The r2SCAN functional makes the cubic cell of Al$_2$Pt slightly too small, by an amount that thermal expansion and zero-point motion, both absent from the calculation, could make up. PBEsol does equally well within that allowance. PBE makes the cell too large, and the same corrections would enlarge it further.

A lattice constant follows from the total energy of the ground state, so a semilocal functional is the natural choice. LDA usually binds too strongly and PBE too weakly, the latter noticeably with 5d metals. r2SCAN also uses the kinetic-energy density, which helps it treat metallic and more localised bonding evenly, as is wanted where aluminium gives charge to platinum. PBEsol, designed for solids, is a serious rival and normally cheaper. A hybrid would cost far more on the dense mesh a metal needs, and exact exchange often describes metals worse. PBE serves here to show how much the choice matters.

The measurement comes from "Al–Pt intermetallic compounds: HAXPES study" (2023, doi:10.1039/d3cp03559j), on an arc-melted, annealed and quenched sample.

| quantity, as the paper describes it | measured | unit | conditions | method | source |
| --- | --- | --- | --- | --- | --- |
| a | 5.9117 ± 0.0002 | Å | – | powder XRD with LaB6 standard | this paper |

The stated uncertainty is much smaller than the spread between samples: the paper also cites 5.910, 5.919 and 5.922 Å. Its own sample analysed as 67.8 at% Al instead of 66.7, which the authors take as a possible sign of a narrow homogeneity range. Yet a cited value for nearly that composition, Al$_{68}$Pt$_{32}$, is 5.920 Å, so aluminium content alone does not order these numbers. A further cited value, 5.67 Å for splat-cooled material, lies far below the rest and below every computed cell; it is no reference for the annealed phase.

The calculation was run with VASP 6.6.1 on the three-atom primitive cell. `METAGGA` selects the functional and `ISIF = 3` frees both cell and atoms. The final lattice vectors contain $a/2$, so the printed 2.9505 Å is doubled to give $a$.

Input file:

```
=== INCAR ===
SYSTEM = Al2Pt
PREC     = Accurate       ! precision mode
ENCUT    = 600            ! plane-wave cutoff, eV
EDIFF    = 1E-7           ! SCF threshold, eV
ISMEAR   = 1              ! smearing method
SIGMA    = 0.1            ! smearing width, eV
LREAL    = .False.        ! projectors in reciprocal space
LASPH    = .True.         ! aspherical terms in the spheres
NELM     = 80             ! most SCF steps
ALGO     = Normal         ! electronic algorithm
ISIF     = 3              ! what is computed and relaxed
LWAVE    = .False.        ! write WAVECAR
LCHARG   = .False.        ! write CHGCAR
METAGGA  = R2SCAN         ! meta-GGA
LMIXTAU  = .True.
IBRION   = 2              ! ionic algorithm
NSW      = 90             ! ionic steps
EDIFFG   = -0.005         ! ionic threshold
=== KPOINTS ===
Automatic mesh
0
Gamma
  12 12 12
  0 0 0
=== POSCAR ===
Al2Pt
1.0
    0.0000000000      2.9501108175      2.9501108175
    2.9501108175      0.0000000000      2.9501108175
    2.9501108175      2.9501108175      0.0000000000
  Al              Pt
     2     1
Direct
     0.2500000000000000    0.2500000000000000    0.2500000000000000
     0.7500000000000000    0.7500000000000000    0.7500000000000000
     0.0000000000000000    0.0000000000000000    0.0000000000000000
=== PAW datasets ===
Al Pt (PBE set)
[the cell comes from an earlier relaxation]
```

Run as:

```
mpirun -np 1 vasp_std > vasp.out
```

Output ([...] marks what is left out):

```
--- OSZICAR ---
   1 F= -.67906094E+02 E0= -.67906206E+02  d E =-.679061E+02
   2 F= -.67906081E+02 E0= -.67906193E+02  d E =0.129028E-04
   3 F= -.67906092E+02 E0= -.67906205E+02  d E =0.151426E-05
--- OUTCAR ---
 Subroutine INISYM returns: Found 48 space group operations
 Found     72 irreducible k-points:
[...]
  in kB        0.0575135      0.0575135      0.0575135     -0.0000000     -0.0000000     -0.0000000
  external PRESSURE =       0.0575135 kB  Pullay stress =       0.0000000 kB
[...]
 VOLUME and BASIS-vectors are now :
  energy-cutoff  :      600.00
  volume of cell :       51.37
      direct lattice vectors                 reciprocal lattice vectors
     0.000000000  2.950491618  2.950491618    -0.169463284  0.169463284  0.169463284
     2.950491618  0.000000000  2.950491618     0.169463284 -0.169463284  0.169463284
     2.950491618  2.950491618  0.000000000     0.169463284  0.169463284 -0.169463284
[...]
 POSITION                                       TOTAL-FORCE (eV/Angst)
      1.47525      1.47525      1.47525        -0.000000     -0.000000     -0.000000
      4.42574      4.42574      4.42574         0.000000     -0.000000      0.000000
      0.00000      0.00000      0.00000         0.000000      0.000000      0.000000
[...]
  FREE ENERGIE OF THE ION-ELECTRON SYSTEM (eV)
  free  energy   TOTEN  =       -67.9060920605 eV
  energy  without entropy=      -67.9064303290  energy(sigma->0) =      -67.90620482
[...]
 reached required accuracy - stopping structural energy minimisation
[...]
```

The run used 3.3 min of wall time (3.3 min of CPU time) on 1 MPI rank of Intel Xeon 6975P-C (Granite Rapids), shared host; peak memory 0.26 GiB.

Symmetry makes the forces vanish, so convergence must be judged by the pressure, which ends at 0.06 kB. The free energy and its zero-smearing extrapolation differ by only 0.1 meV, which suggests that the smearing is harmless. The starting cell came from a looser relaxation, begun at 5.91 Å.

The input, as changes against the previous one (- removed, + added):

```diff
-INCAR: EDIFF = 1E-7
-INCAR: EDIFFG = -0.005
+INCAR: EDIFF = 1E-6
+INCAR: EDIFFG = -0.01
-POSCAR: 0.00000 2.95011 2.95011
-POSCAR: 2.95011 0.00000 2.95011
-POSCAR: 2.95011 2.95011 0.00000
+POSCAR: 0.00000 2.95500 2.95500
+POSCAR: 2.95500 0.00000 2.95500
+POSCAR: 2.95500 2.95500 0.00000
-PAW: [the cell comes from an earlier relaxation]
```

Launched with:

```
mpirun -np 1 vasp_std > vasp.out
```

Output ([...] marks what is left out):

```
--- OSZICAR ---
   1 F= -.67905570E+02 E0= -.67905681E+02  d E =-.679056E+02
   2 F= -.67905479E+02 E0= -.67905593E+02  d E =0.912149E-04
   3 F= -.67906104E+02 E0= -.67906217E+02  d E =-.534387E-03
--- OUTCAR ---
 Subroutine INISYM returns: Found 48 space group operations
 Found     72 irreducible k-points:
[...]
  in kB        0.6016962      0.6016962      0.6016962     -0.0000000      0.0000000     -0.0000000
  external PRESSURE =       0.6016962 kB  Pullay stress =       0.0000000 kB
[...]
 VOLUME and BASIS-vectors are now :
  energy-cutoff  :      600.00
  volume of cell :       51.35
      direct lattice vectors                 reciprocal lattice vectors
     0.000000000  2.950110818  2.950110818    -0.169485159  0.169485159  0.169485159
     2.950110818  0.000000000  2.950110818     0.169485159 -0.169485159  0.169485159
     2.950110818  2.950110818  0.000000000     0.169485159  0.169485159 -0.169485159
[...]
 POSITION                                       TOTAL-FORCE (eV/Angst)
      1.47506      1.47506      1.47506        -0.000000     -0.000000     -0.000000
      4.42517      4.42517      4.42517         0.000000      0.000000      0.000000
      0.00000      0.00000      0.00000         0.000000      0.000000      0.000000
[...]
  FREE ENERGIE OF THE ION-ELECTRON SYSTEM (eV)
  free  energy   TOTEN  =       -67.9061041456 eV
  energy  without entropy=      -67.9064429530  energy(sigma->0) =      -67.90621708
[...]
 reached required accuracy - stopping structural energy minimisation
[...]
```

The run used 3.3 min of wall time (3.2 min of CPU time) on 1 MPI rank of Intel Xeon 6975P-C (Granite Rapids), shared host; peak memory 0.26 GiB.

Restarting matters because the plane-wave basis stays fixed while the cell changes. Here it lengthened $a$ by only 0.0008 Å as the pressure fell from 0.60 to 0.06 kB, so what pressure remains is irrelevant to the comparison.

Both r2SCAN relaxations together took about 6.5 CPU minutes, and the corresponding PBE pair about 1.6. The processors differ, so these two figures give no verdict on relative cost. The PBEsol pair ran on the same type of processor as r2SCAN and also took about 1.6 minutes, though in four ionic steps against six and on a shared host. Each is a small job for one core.

| quantity | level | computed | measured | computed − measured |
| --- | --- | --- | --- | --- |
| Lattice constant a (Å) | r2SCAN | 5.901 | 5.9117 ± 0.0002 | −0.011 (−0.2 %) |
|  | PBE | 5.944 |  | +0.032 (+0.5 %) |

The measurement was presumably made at room temperature; the paper's 80 K belongs to the photoemission spectra. Zero-point and thermal lengthening was not computed here; a rule of thumb from memory puts it at roughly 0.1 to 0.5 %, a range that contains the r2SCAN deficit. For PBE the correction has the wrong sign, and its cell exceeds even the largest cited value. Its excess therefore fits the functional's known weak binding.

The remaining levels show whether r2SCAN was needed.

| quantity | level | computed | measured | computed − measured |
| --- | --- | --- | --- | --- |
| Lattice constant a (Å) | LDA | 5.859 | 5.9117 ± 0.0002 | −0.053 (−0.9 %) |
|  | PBE+D3(BJ) | 5.883 |  | −0.029 (−0.5 %) |
|  | PBEsol | 5.896 |  | −0.016 (−0.3 %) |

None comes nearer to the measured number, but PBEsol differs from r2SCAN by just 0.005 Å, less than the uncertainty in the thermal correction or the scatter among samples. The choice of r2SCAN therefore brought no demonstrable gain over PBEsol. PBE+D3(BJ) needs the upper end of the thermal range, and its pairwise dispersion is questionable in a metal, where electrons screen such forces. LDA remains too small even after the largest of these corrections. Relaxations with AM05 and RPBE were planned but did not finish in time.

Spin-orbit coupling is missing throughout. Its effect on the cell is perhaps 0.1 %, a rough guess, and should be much the same for r2SCAN and PBEsol; the frozen cores of the PAW datasets, made with PBE, may matter as much. Together with the thermal correction, such shifts could change which of the two lands nearer. A phonon calculation at several volumes would replace the rough thermal allowance with a computed one.

In this structure $a$ also fixes the Al–Pt distance, which r2SCAN puts at 2.555 Å, against 2.56 Å in the starting structure. Within the rough thermal allowance, the measured cell is compatible with an ideal, stoichiometric anti-fluorite crystal whose atoms vibrate. The slight aluminium excess is not needed to explain it, though a small effect of either sign could hide within the thermal allowance.
